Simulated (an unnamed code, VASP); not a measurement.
**Cross-check of HfS2 between VASP and the unnamed code**

Wanted: the spread between two codes on one cell, functional and k mesh. The cell is taken from a series of runs on this material, whose earlier steps may have relaxed or scaled it; both programs get it as it stands.

Program: the unnamed code. Level of theory: plane waves, with VASP 6.6.1 beside it; zone-centre phonons at PBE. Results are calculated unless marked as measured.

**1. The starting structure**

It takes space group P-3m1 (No. 164, trigonal). The conventional cell has a = 3.647 Å, b = 3.647 Å, c = 6.614 Å, α = 90.00°, β = 90.00°, γ = 120.00°. Nearest to Hf lie 6 S at 2.55 Å. Nearest to S lie 3 Hf at 2.55 Å. Farther neighbours and most contacts between anions are not listed.

Structure file:

```cif
data_structure
_symmetry_space_group_name_H-M 'P 1'
_symmetry_Int_Tables_number 1
_cell_length_a 3.6470
_cell_length_b 3.6470
_cell_length_c 6.6137
_cell_angle_alpha 90.000
_cell_angle_beta 90.000
_cell_angle_gamma 120.000
_cell_volume 76.18
loop_
_atom_site_label
_atom_site_type_symbol
_atom_site_fract_x
_atom_site_fract_y
_atom_site_fract_z
_atom_site_occupancy
Hf1 Hf 0.00000 0.00000 0.00000 1
S2 S 0.66667 0.33333 0.78193 1
S3 S 0.33333 0.66667 0.21807 1
```

**2. VASP: zone-centre phonons, PBE**

Second derivatives magnify differences that forces hide, and they need a tight electronic threshold.

Lines of VASP's logs that name or quote its potential files are left out.

The input, INCAR:

```
SYSTEM = HfS2
PREC = Accurate
ENCUT = 400
EDIFF = 1E-08
NELM = 100
ISMEAR = 0
SIGMA = 0.01
LREAL = .FALSE.
ALGO = Normal
GGA = PE
NBANDS = 17
LASPH = .TRUE.
LORBIT = 11
LWAVE = .FALSE.
LCHARG = .FALSE.
KPAR = 2
ISIF = 2
IBRION = 8
LEPSILON = .TRUE.
```

The input, POSCAR:

```
HfS2
1.0
    3.6470469358      0.0000000000      0.0000000000
   -1.8235234679      3.1584352952      0.0000000000
    0.0000000000      0.0000000000      6.6137491155
Hf S
1 2
Direct
    0.0000000000      0.0000000000      0.0000000000
    0.6666666700      0.3333333300      0.7819322639
    0.3333333300      0.6666666700      0.2180677361
```

The input, KPOINTS:

```
Automatic mesh
0
Gamma
6 6 3
0 0 0
```

The projector-augmented-wave data sets are Hf_pv and S (PBE family, release 64).

The run is started by

```bash
> mpirun -np 2 vasp_std
```

Numbers of over 12 decimals in the logs are rounded to 6 here.

The program printed:

```text
[banner, memory and clock lines left out]
running    2 mpi-ranks, on    1 nodes
 distrk:  each k-point on    1 cores,    2 groups
 distr:  one band on    1 cores,    1 groups

 POSCAR found type information on POSCAR HfS
 POSCAR found :  2 types and       3 ions
 LDA part: xc-table for (Slater+PW92), standard interpolation
 POSCAR, INCAR and KPOINTS ok, starting setup
 FFT: planning ... GRIDC
 FFT: planning ... GRID_SOFT
 FFT: planning ... GRID
 WAVECAR not read
 entering main loop
       N       E                     dE             d eps       ncg     rms          rms(c)
DAV:   1     0.826856229782E+02    0.82686E+02   -0.94914E+03   594   0.915E+02
DAV:   2    -0.196405905895E+02   -0.10233E+03   -0.99265E+02   785   0.217E+02
DAV:   3    -0.247296285257E+02   -0.50890E+01   -0.50759E+01   767   0.437E+01
DAV:   4    -0.247999551047E+02   -0.70327E-01   -0.70263E-01   851   0.595E+00
DAV:   5    -0.248016459727E+02   -0.16909E-02   -0.16902E-02   800   0.841E-01    0.483E+01
DAV:   6    -0.230204901365E+02    0.17812E+01   -0.48883E+00   680   0.107E+01    0.363E+01
DAV:   7    -0.229886692792E+02    0.31821E-01   -0.17755E+00   737   0.766E+00    0.344E+00
DAV:   8    -0.229226877012E+02    0.65982E-01   -0.31138E-01   664   0.313E+00    0.180E+00
DAV:   9    -0.229199764433E+02    0.27113E-02   -0.27959E-02   803   0.102E+00    0.791E-01
DAV:  10    -0.229201075474E+02   -0.13110E-03   -0.32666E-03   725   0.299E-01    0.352E-01
DAV:  11    -0.229201927439E+02   -0.85196E-04   -0.15597E-04   769   0.864E-02    0.133E-01
DAV:  12    -0.229202025193E+02   -0.97754E-05   -0.31703E-05   712   0.320E-02    0.328E-02
DAV:  13    -0.229202071497E+02   -0.46305E-05   -0.10132E-05   669   0.179E-02    0.139E-02
DAV:  14    -0.229202076915E+02   -0.54176E-06   -0.13524E-06   801   0.764E-03    0.529E-03
DAV:  15    -0.229202077679E+02   -0.76381E-07   -0.86995E-08   755   0.180E-03    0.229E-03
DAV:  16    -0.229202078164E+02   -0.48493E-07   -0.47045E-08   680   0.123E-03    0.176E-03
DAV:  17    -0.229202077961E+02    0.20257E-07   -0.25116E-09   593   0.265E-04    0.971E-04
DAV:  18    -0.229202077961E+02   -0.47748E-11   -0.10238E-09   375   0.194E-04
   1 F= -.22920208E+02 E0= -.22920208E+02  d E =-.668115E-21
 Linear response reoptimize wavefunctions to high precision
DAV:   1    -0.229202078035E+02   -0.74224E-08   -0.15633E-10   450   0.886E-05
DAV:   2    -0.229202078035E+02   -0.14552E-10   -0.11269E-11   389   0.302E-05
 Linear response G [H, r] |phi>, progress :
  Direction:   1
       N       E                     dE             d eps       ncg     rms
RMM:   1    -0.767657825677E+02   -0.76766E+02    0.12233E+03   740   0.218E+02
RMM:   2    -0.887896260636E+02   -0.12024E+02   -0.62672E+01  1160   0.372E+01
RMM:   3    -0.891604623170E+02   -0.37084E+00   -0.43217E+00  1188   0.962E+00
RMM:   4    -0.891323564638E+02    0.28106E-01   -0.29589E-01  1244   0.263E+00
RMM:   5    -0.891311470654E+02    0.12094E-02   -0.42076E-02  1320   0.756E-01
RMM:   6    -0.891312371186E+02   -0.90053E-04   -0.52651E-03  1287   0.222E-01
RMM:   7    -0.891311114528E+02    0.12567E-03   -0.39395E-04  1310   0.692E-02
RMM:   8    -0.891311663289E+02   -0.54876E-04   -0.26394E-03  1320   0.232E-02
RMM:   9    -0.891311880385E+02   -0.21710E-04   -0.17390E-03  1299   0.925E-03
RMM:  10    -0.891311852869E+02    0.27516E-05   -0.11690E-03  1211   0.548E-03
RMM:  11    -0.891311865845E+02   -0.12976E-05   -0.11984E-03  1167   0.429E-03
RMM:  12    -0.891311864759E+02    0.10866E-06   -0.12544E-03  1123   0.396E-03
RMM:  13    -0.891311865600E+02   -0.84137E-07   -0.12787E-03  1060   0.384E-03
RMM:  14    -0.891311865558E+02    0.41845E-08   -0.12691E-03  1009   0.382E-03
RMM:  15    -0.891311866344E+02   -0.78599E-07   -0.13069E-03   946   0.381E-03
 Linear response G [H, r] |phi>, progress :
  Direction:   2
       N       E                     dE             d eps       ncg     rms
RMM:   1    -0.780454549752E+02   -0.78045E+02    0.11747E+03   736   0.216E+02
RMM:   2    -0.908745313050E+02   -0.12829E+02   -0.61456E+01  1152   0.367E+01
RMM:   3    -0.911427798905E+02   -0.26825E+00   -0.46730E+00  1201   0.100E+01
RMM:   4    -0.911338131387E+02    0.89668E-02   -0.29877E-01  1232   0.265E+00
RMM:   5    -0.911340019209E+02   -0.18878E-03   -0.41689E-02  1326   0.762E-01
RMM:   6    -0.911342445022E+02   -0.24258E-03   -0.59125E-03  1290   0.201E-01
RMM:   7    -0.911339003698E+02    0.34413E-03    0.19582E-03  1331   0.560E-02
RMM:   8    -0.911340627731E+02   -0.16240E-03   -0.20808E-04  1304   0.169E-02
RMM:   9    -0.911340599469E+02    0.28262E-05    0.20639E-04  1306   0.673E-03
RMM:  10    -0.911340590108E+02    0.93613E-06   -0.46141E-04  1213   0.379E-03
RMM:  11    -0.911340570719E+02    0.19389E-05   -0.71459E-06  1165   0.291E-03
RMM:  12    -0.911340553692E+02    0.17027E-05   -0.46236E-05  1106   0.267E-03
RMM:  13    -0.911340550374E+02    0.33180E-06    0.69848E-05  1043   0.259E-03
[...]
Linear response to external field, progress :
  Direction:   3
       N       E                     dE             d eps       ncg     rms          rms(c)
RMM:   1    -0.102931363893E+01   -0.10293E+01   -0.46955E+00  1241   0.530E+00
RMM:   2    -0.109379703505E+01   -0.64483E-01   -0.25692E-02  1010   0.886E-01    0.342E+00
[...]
force on displaced ion       1 direction 1 :  -3.183   0.000   0.000
 Born effective charge ion    1 direction 1 :   7.227   0.000   0.000
 Linear response progress:
  Degree of freedom:   2/  4
       N       E                     dE             d eps       ncg     rms          rms(c)
RMM:   1    -0.257035740329E+00   -0.25704E+00    0.36114E+00   687   0.116E+01
RMM:   2    -0.260030806698E+00   -0.29951E-02   -0.37293E-02   901   0.128E+00    0.427E-01
RMM:   3    -0.258802041114E+00    0.12288E-02   -0.21524E-03  1132   0.237E-01    0.213E-01
RMM:   4    -0.258152071730E+00    0.64997E-03   -0.22054E-04  1154   0.827E-02    0.142E-01
RMM:   5    -0.257573771530E+00    0.57830E-03   -0.23089E-04  1145   0.841E-02    0.207E-02
RMM:   6    -0.257597272164E+00   -0.23501E-04   -0.40026E-05  1198   0.213E-02    0.160E-02
RMM:   7    -0.257656789143E+00   -0.59517E-04   -0.13714E-05  1147   0.128E-02    0.842E-03
RMM:   8    -0.257638697565E+00    0.18092E-04   -0.23907E-06  1169   0.539E-03    0.430E-03
RMM:   9    -0.257639359959E+00   -0.66239E-06   -0.17786E-07  1282   0.210E-03    0.170E-03
RMM:  10    -0.257641833144E+00   -0.24732E-05   -0.51802E-07  1198   0.108E-03    0.493E-04
RMM:  11    -0.257642152420E+00   -0.31928E-06   -0.24254E-06  1252   0.459E-04    0.276E-04
RMM:  12    -0.257641696785E+00    0.45563E-06    0.17518E-06  1323   0.226E-04    0.247E-05
RMM:  13    -0.257641793835E+00   -0.97050E-07    0.27465E-07  1307   0.128E-04    0.365E-05
RMM:  14    -0.257641790401E+00    0.34343E-08    0.44016E-07  1373   0.874E-05    0.738E-06
RMM:  15    -0.257641798464E+00   -0.80629E-08   -0.56695E-08  1302   0.691E-05    0.109E-05
 first order change of Fermi-energy  -0.53468E-04
 force on displaced ion       1 direction 3 :   0.000  -0.000 -15.911
 Born effective charge ion    1 direction 3 :   0.000   0.000   1.443
 Linear response progress:
  Degree of freedom:   3/  4
       N       E                     dE             d eps       ncg     rms          rms(c)
RMM:   1    -0.103765435373E+00   -0.10377E+00    0.26885E-02  4729   0.193E+00
RMM:   2    -0.104586284629E+00   -0.82085E-03   -0.26128E-03  3192   0.313E-01    0.463E-01
RMM:   3    -0.105047708741E+00   -0.46142E-03   -0.40732E-04  3284   0.104E-01    0.275E-01
RMM:   4    -0.105847057586E+00   -0.79935E-03   -0.36202E-04  3216   0.945E-02    0.269E-02
RMM:   5    -0.105658957486E+00    0.18810E-03   -0.25497E-05  3340   0.262E-02    0.152E-02
RMM:   6    -0.105650602630E+00    0.83549E-05   -0.23358E-06  3561   0.724E-03    0.732E-03
RMM:   7    -0.105689471281E+00   -0.38869E-04   -0.14150E-06  3238   0.428E-03    0.197E-03
RMM:   8    -0.105675631110E+00    0.13840E-04   -0.48209E-07  3137   0.165E-03    0.832E-04
RMM:   9    -0.105675930305E+00   -0.29919E-06   -0.10630E-06  3656   0.547E-04    0.111E-04
RMM:  10    -0.105676416325E+00   -0.48602E-06   -0.84697E-07  3490   0.206E-04    0.545E-05
RMM:  11    -0.105676316743E+00    0.99582E-07   -0.10502E-06  3787   0.125E-04    0.300E-05
RMM:  12    -0.105676367121E+00   -0.50378E-07   -0.11524E-06  3678   0.918E-05    0.352E-05
RMM:  13    -0.105676410695E+00   -0.43574E-07   -0.10924E-06  3802   0.809E-05    0.417E-06
RMM:  14    -0.105676402062E+00    0.86334E-08   -0.10973E-06  3506   0.781E-05    0.163E-05
RMM:  15    -0.105676399627E+00    0.24344E-08   -0.11129E-06  3699   0.770E-05    0.390E-06
RMM:  16    -0.105676400648E+00   -0.10205E-08   -0.11173E-06  3158   0.766E-05    0.220E-06
RMM:  17    -0.105676401132E+00   -0.48396E-09   -0.11158E-06  3080   0.765E-05    0.137E-06
RMM:  18    -0.105676401359E+00   -0.22671E-09   -0.11150E-06  3057   0.765E-05    0.427E-07
RMM:  19    -0.105676401302E+00    0.56600E-10   -0.11160E-06  3075   0.765E-05    0.252E-07
RMM:  20    -0.105676401436E+00   -0.13446E-09   -0.11147E-06  3093   0.765E-05    0.158E-07
RMM:  21    -0.105676401263E+00    0.17378E-09   -0.11153E-06  3103   0.765E-05    0.121E-07
RMM:  22    -0.105676401348E+00   -0.84957E-10   -0.11142E-06  3108   0.765E-05    0.863E-08
 first order change of Fermi-energy  -0.10445E-04
 force on displaced ion       2 direction 1 :  -4.541   0.000  -0.001
 Born effective charge ion    2 direction 1 :  -3.802   0.000   0.000
 Linear response progress:
  Degree of freedom:   4/  4
       N       E                     dE             d eps       ncg     rms          rms(c)
RMM:   1    -0.128126979086E+00   -0.12813E+00    0.19812E-02  1410   0.189E+00
RMM:   2    -0.126808763364E+00    0.13182E-02   -0.23720E-03   960   0.297E-01    0.553E-01
RMM:   3    -0.126965499710E+00   -0.15674E-03   -0.64542E-04   958   0.942E-02    0.299E-01
RMM:   4    -0.127233626233E+00   -0.26813E-03   -0.22245E-04  1014   0.498E-02    0.654E-02
RMM:   5    -0.127221033258E+00    0.12593E-04   -0.57207E-06  1022   0.176E-02    0.141E-02
RMM:   6    -0.127194130091E+00    0.26903E-04   -0.63170E-06  1000   0.554E-03    0.702E-03
RMM:   7    -0.127189513840E+00    0.46163E-05   -0.26981E-06  1049   0.248E-03    0.170E-03
RMM:   8    -0.127198387982E+00   -0.88741E-05   -0.50146E-07  1025   0.108E-03    0.430E-04
RMM:   9    -0.127197961943E+00    0.42604E-06    0.18575E-07  1053   0.324E-04    0.264E-04
RMM:  10    -0.127197228272E+00    0.73367E-06   -0.53386E-08  1018   0.211E-04    0.134E-04
RMM:  11    -0.127197354677E+00   -0.12641E-06   -0.15766E-07  1077   0.886E-05    0.707E-05
RMM:  12    -0.127197476317E+00   -0.12164E-06   -0.25241E-07  1053   0.635E-05    0.196E-05
RMM:  13    -0.127197393448E+00    0.82868E-07   -0.23413E-07  1096   0.467E-05    0.123E-05
RMM:  14    -0.127197408670E+00   -0.15222E-07   -0.30660E-07  1109   0.417E-05    0.302E-06
RMM:  15    -0.127197408634E+00    0.36316E-10   -0.26859E-07   998   0.392E-05    0.232E-06
RMM:  16    -0.127197407889E+00    0.74509E-09   -0.24704E-07   888   0.390E-05    0.746E-07
RMM:  17    -0.127197407550E+00    0.33916E-09   -0.24449E-07   829   0.390E-05    0.531E-07
RMM:  18    -0.127197407965E+00   -0.41511E-09   -0.24609E-07   825   0.390E-05    0.264E-07
RMM:  19    -0.127197408046E+00   -0.80948E-10   -0.23048E-07   826   0.390E-05    0.167E-07
RMM:  20    -0.127197408217E+00   -0.17122E-09   -0.23227E-07   830   0.390E-05    0.133E-07
RMM:  21    -0.127197408063E+00    0.15409E-09   -0.22369E-07   834   0.390E-05    0.690E-08
 first order change of Fermi-energy   0.24899E+01
 force on displaced ion       2 direction 3 :   0.000  -0.000  -9.866
 Born effective charge ion    2 direction 3 :   0.000   0.000  -0.724
 Born effective charges drift removed
 Linear response finished
```

(Part 1 of 3 ends here.)

[Lines on the potential files, build, host, timing and source positions are cut from VASP's logs without a mark.]

[Logs are printed without paths, hosts, clocks, repeated set-up lines and the standing remarks that a program may print on its own settings, such as how far it seeks lower states.]

[Hosts, paths, dates, database ids (printed as entryN), source tags and the programs' standing remarks are cut or masked in the printed files.]
